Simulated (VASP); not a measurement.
# TiHg (P4mm) in VASP: single point with PBEsol

Aim: the single point of TiHg with PBEsol.

Program: VASP 6.6.1. These are calculated values, not measurements. Logs are shortened: lines on timing, memory, paths and dates and some standing lists are left out, and cuts for length are marked.

## 1. The cell of the first run

It takes space group P4mm (No. 99, tetragonal). The conventional cell has a = 2.981 Å, b = 2.981 Å, c = 4.064 Å, α = 90.00°, β = 90.00°, γ = 90.00°. Within 3.7 Å of Ti (site symmetry 4mm) lie 8 Hg at 2.79 to 3.07 Å and 4 Ti at 2.98 Å. Hg (site symmetry 4mm) has 8 Ti at 2.79 to 3.07 Å and 4 Hg at 2.98 Å within 3.7 Å.

## 2. Single point, PBEsol (strained and its atoms moved)

The input, INCAR:

```
SYSTEM = TiHg
ALGO = Normal ; EDIFF = 1E-6
ENCUT = 520 ; GGA = PS
ISIF = 2 ; ISMEAR = 0
LASPH = .True. ; LCHARG = .False.
LREAL = .False. ; LWAVE = .False.
NBANDS = 19 ; NELM = 100
PREC = Accurate ; SIGMA = 0.1
```

The input, KPOINTS:

```
k-points
0
Gamma
  12 12 10
  0 0 0
```

The input, POSCAR:

```
TiHg
1.0
    2.9807755800      0.0000000000      0.0000000000
    0.0000000000      2.9807755800      0.0000000000
    0.0000000000      0.0000000000      4.0637104200
Ti Hg
1 1
Direct
    0.5000000000      0.5000000000      0.4752536501
    0.0000000000      0.0000000000      0.0247463499
```

Potentials or basis: VASP PAW PBE potentials, release 64 (Ti_sv, Hg).

Command:

```sh
$ cat potpaw_PBE.64/Ti_sv/POTCAR potpaw_PBE.64/Hg/POTCAR > POTCAR
$ mpirun -np 1 vasp_std > vasp.out
```

OUTCAR:

```text
SYSTEM = TiHg
   EDIFF = 1E-6
   ENCUT = 520
   GGA = PS
   ISIF = 2
   ISMEAR = 0
   LASPH = .True.
   LREAL = .False.
   NELM = 100
   PREC = Accurate

 ion  position               nearest neighbor table
   1  0.500  0.500  0.475-   2 2.79   2 2.79   2 2.79   2 2.79   2 3.07   2 3.07   2 3.07   2 3.07

   2  0.000  0.000  0.025-   1 2.79   1 2.79   1 2.79   1 2.79   1 3.07   1 3.07   1 3.07   1 3.07

  LATTYP: Found a simple tetragonal cell.
 ALAT       =     2.9807755800
 C/A-ratio  =     1.3633063983

  Lattice vectors:

 A1 = (   2.9807755800,   0.0000000000,   0.0000000000)
 A2 = (   0.0000000000,   2.9807755800,   0.0000000000)
 A3 = (   0.0000000000,   0.0000000000,   4.0637104200)

Analysis of symmetry for initial positions (statically):
=====================================================================
 Subroutine PRICEL returns:
 Original cell was already a primitive cell.

 Routine SETGRP: Setting up the symmetry group for a
 simple tetragonal supercell.

 Subroutine GETGRP returns: Found  8 space group operations
 (whereof  8 operations were pure point group operations)
 out of a pool of 16 trial point group operations.

The static configuration has the point symmetry C_4v.

Analysis of symmetry for dynamics (positions and initial velocities):
=====================================================================
 Subroutine PRICEL returns:
 Original cell was already a primitive cell.

 Routine SETGRP: Setting up the symmetry group for a
 simple tetragonal supercell.

 Subroutine GETGRP returns: Found  8 space group operations
 (whereof  8 operations were pure point group operations)
 out of a pool of 16 trial point group operations.

The dynamic configuration has the point symmetry C_4v.

 Subroutine INISYM returns: Found  8 space group operations
 (whereof  8 operations are pure point group operations),
 and found     1 'primitive' translations

----------------------------------------------------------------------------------------

                                     Primitive cell

  volume of cell :      36.1062

  direct lattice vectors                    reciprocal lattice vectors
     2.980775580  0.000000000  0.000000000     0.335483156  0.000000000  0.000000000
     0.000000000  2.980775580  0.000000000     0.000000000  0.335483156  0.000000000
     0.000000000  0.000000000  4.063710420     0.000000000  0.000000000  0.246080527

  length of vectors
     2.980775580  2.980775580  4.063710420     0.335483156  0.335483156  0.246080527

[... 79 lines left out ...]
   NELM   =    100;   NELMIN=  2; NELMDL= -5     # of ELM steps
   EDIFF  = 0.1E-05   stopping-criterion for ELM
   LREAL  =      F    real-space projection
   EDIFFG = 0.1E-04   stopping-criterion for IOM
   NSW    =      0    number of steps for IOM
   IBRION =     -1    ionic relax: 0-MD 1-quasi-New 2-CG
   NFREE  =      0    steps in history (QN), initial steepest desc. (CG)
   ISIF   =      2    stress and relaxation
   ISYM   =      2    0-nonsym 1-usesym 2-fastsym
   POTIM  = 0.5000    time-step for ionic-motion
   TEBEG  =    0.0;   TEEND  =   0.0 temperature during run
   PSTRESS=    0.0 pullay stress
   NELECT =      24.0000    total number of electrons
   NUPDOWN=      -1.0000    fix difference up-down
   EMIN   =  10.00;   EMAX   =-10.00  energy-range for DOS
   EFERMI =   0.00;   METHOD = LEGACY
   ISMEAR =     0;   SIGMA  =   0.10  broadening in eV -4-tet -1-fermi 0-gaus
   EFERMI_NEDOS =   21; number of points for ismear=-14 and -15
   IALGO  =     38    algorithm
   IMIX   =      4    mixing-type and parameters
     AMIX     =   0.40;   BMIX     =  1.00
     AMIX_MAG =   1.60;   BMIX_MAG =  1.00
  volume/ion in A,a.u.               =      18.05       121.83
  Fermi-wavevector in a.u.,A,eV,Ry     =   1.428734  2.699916 27.773324  2.041282
  Thomas-Fermi vector in A             =   2.548764
   LORBIT       =      0    0 simple, 1 ext, 2 COOP (PROOUT), +10 PAW based schemes
   GGA     = PS    functional components
   LHFCALC =     F    Hartree Fock is set to
   AEXX    =    0.0000 exact exchange contribution
   IVDW    =     0    specifies the selected vdW correction
   LEPSILON=     F    determine dielectric tensor
   LRPA    =     F    only Hartree local field effects (RPA)
 non-spin polarized calculation
 Gauss-broadening in eV      SIGMA  =   0.10
  energy-cutoff  :      520.00
  volume of cell :       36.11
 maximum number of plane-waves:       991
 NGX is ok and might be reduce to    24
   NGX = 11   NGY = 11   NGZ = 15

 number of electron      23.9999992 magnetization

 Free energy of the ion-electron system (eV)
  ---------------------------------------------------
  ext. energy  EPLUGINS =         0.00000000
  ---------------------------------------------------
  free energy    TOTEN  =        -9.05143272 eV

  energy without entropy =       -9.04010065  energy(sigma->0) =       -9.04576669

 E-fermi :   6.4217     XC(G=0): -12.0022

 val. band max:        6.4104285357   @ k =   0.2500   0.1667   0.0000
 cond. band min:       6.4393419122   @ k =   0.4167   0.0833   0.4000
 fundamental gap:      0.0289133766
 Fermi energy:         6.4216927041

 k-point     1 :       0.0000    0.0000    0.0000
  band No.  band energies     occupation
      1     -50.3977      2.00000
      2     -26.9154      2.00000
      3     -26.5314      2.00000
      4     -26.5314      2.00000
      5      -3.1328      2.00000
      6      -2.3029      2.00000
[... 505 lines left out ...]
      6      -1.5694      2.00000
[... 11 lines left out ...]
     18      14.7755      0.00000
     19      15.6308      0.00000

 [... further k-points ...]

------------------------ aborting loop because EDIFF is reached ----------------------------------------

  FORCE on cell =-STRESS in cart. coord.  units (eV):
  Direction    XX          YY          ZZ          XY          YZ          ZX
  --------------------------------------------------------------------------------------
  -------------------------------------------------------------------------------------
  Total        0.3879679      0.3879679     -0.0261208      0.0000000      0.0000000      0.0000000
  in kB       17.2157159     17.2157159     -1.1590876      0.0000000      0.0000000      0.0000000
  external PRESSURE =      11.0907814 kB  Pullay stress =       0.0000000 kB

 VOLUME and BASIS-vectors are now :
 -----------------------------------------------------------------------------
  energy-cutoff  :      520.00
  volume of cell :       36.11
      direct lattice vectors                 reciprocal lattice vectors
     2.980775580  0.000000000  0.000000000     0.335483156  0.000000000  0.000000000
     0.000000000  2.980775580  0.000000000     0.000000000  0.335483156  0.000000000
     0.000000000  0.000000000  4.063710420     0.000000000  0.000000000  0.246080527

 POSITION                                       TOTAL-FORCE (eV/Angst)
 -----------------------------------------------------------------------------------
      1.49039      1.49039      1.93129         0.000000      0.000000      1.160103
      0.00000      0.00000      0.10056         0.000000     -0.000000     -1.160103
 -----------------------------------------------------------------------------------
    total drift:                                0.000000     -0.000000     -0.000108

  FREE ENERGIE OF THE ION-ELECTRON SYSTEM (eV)
  ---------------------------------------------------
  free  energy   TOTEN  =        -9.0514327249 eV

  energy  without entropy=       -9.0401006494  energy(sigma->0) =       -9.04576669
```

Run time: 72 s. Hardware: 1 thread of AMD EPYC 9R14 (Zen 4), shared host; peak memory 0.21 GiB.

Results:

```yaml
Free_energy: -9.0514 eV
Pressure: 1.1 GPa
Largest_force: 1.160 eV/Å
Band_gap_on_the_k_mesh: zero (bands 12 and 13 overlap by 1.03 eV)
```

Forces in eV/Å, atoms in the order of the input:
```
Ti   0.000  0.000  1.160
Hg   0.000  0.000 -1.160
```

Levels at points of the mesh, in eV from the Fermi level:
```tsv
k point	band 8	band 9	band 10	band 11	band 12	band 13	band 14	band 15	band 16	band 17
(0.00, 0.00, 0.00)	-7.06	-7.06	-6.57	-0.55	-0.49	1.36	1.97	1.97	2.56	7.23
(0.50, 0.00, 0.00)	-7.28	-6.89	-3.82	-3.48	-1.04	-0.42	1.23	1.83	3.68	7.38
(0.50, 0.50, 0.00)	-7.52	-5.81	-2.17	0.22	0.22	1.25	1.25	1.44	3.30	4.34
(0.00, 0.00, 0.50)	-7.01	-6.59	-6.55	-4.73	-0.75	0.78	1.27	1.27	2.51	12.30
(0.50, 0.00, 0.50)	-7.02	-6.94	-3.61	-1.83	-0.79	-0.25	1.68	1.94	2.05	3.60
(0.50, 0.50, 0.50)	-6.79	-5.80	-2.19	-1.71	-1.71	1.46	1.65	3.31	5.41	5.41
```

Caveat: the cell differs from its parent crystal (strained and its atoms moved); the PAW data sets were made with another functional, which shifts forces and pressure a little; spin-orbit coupling is left out, which moves the levels of the heavy elements.

The gap in the log of VASP goes by the Fermi energy; the results here count the filled bands.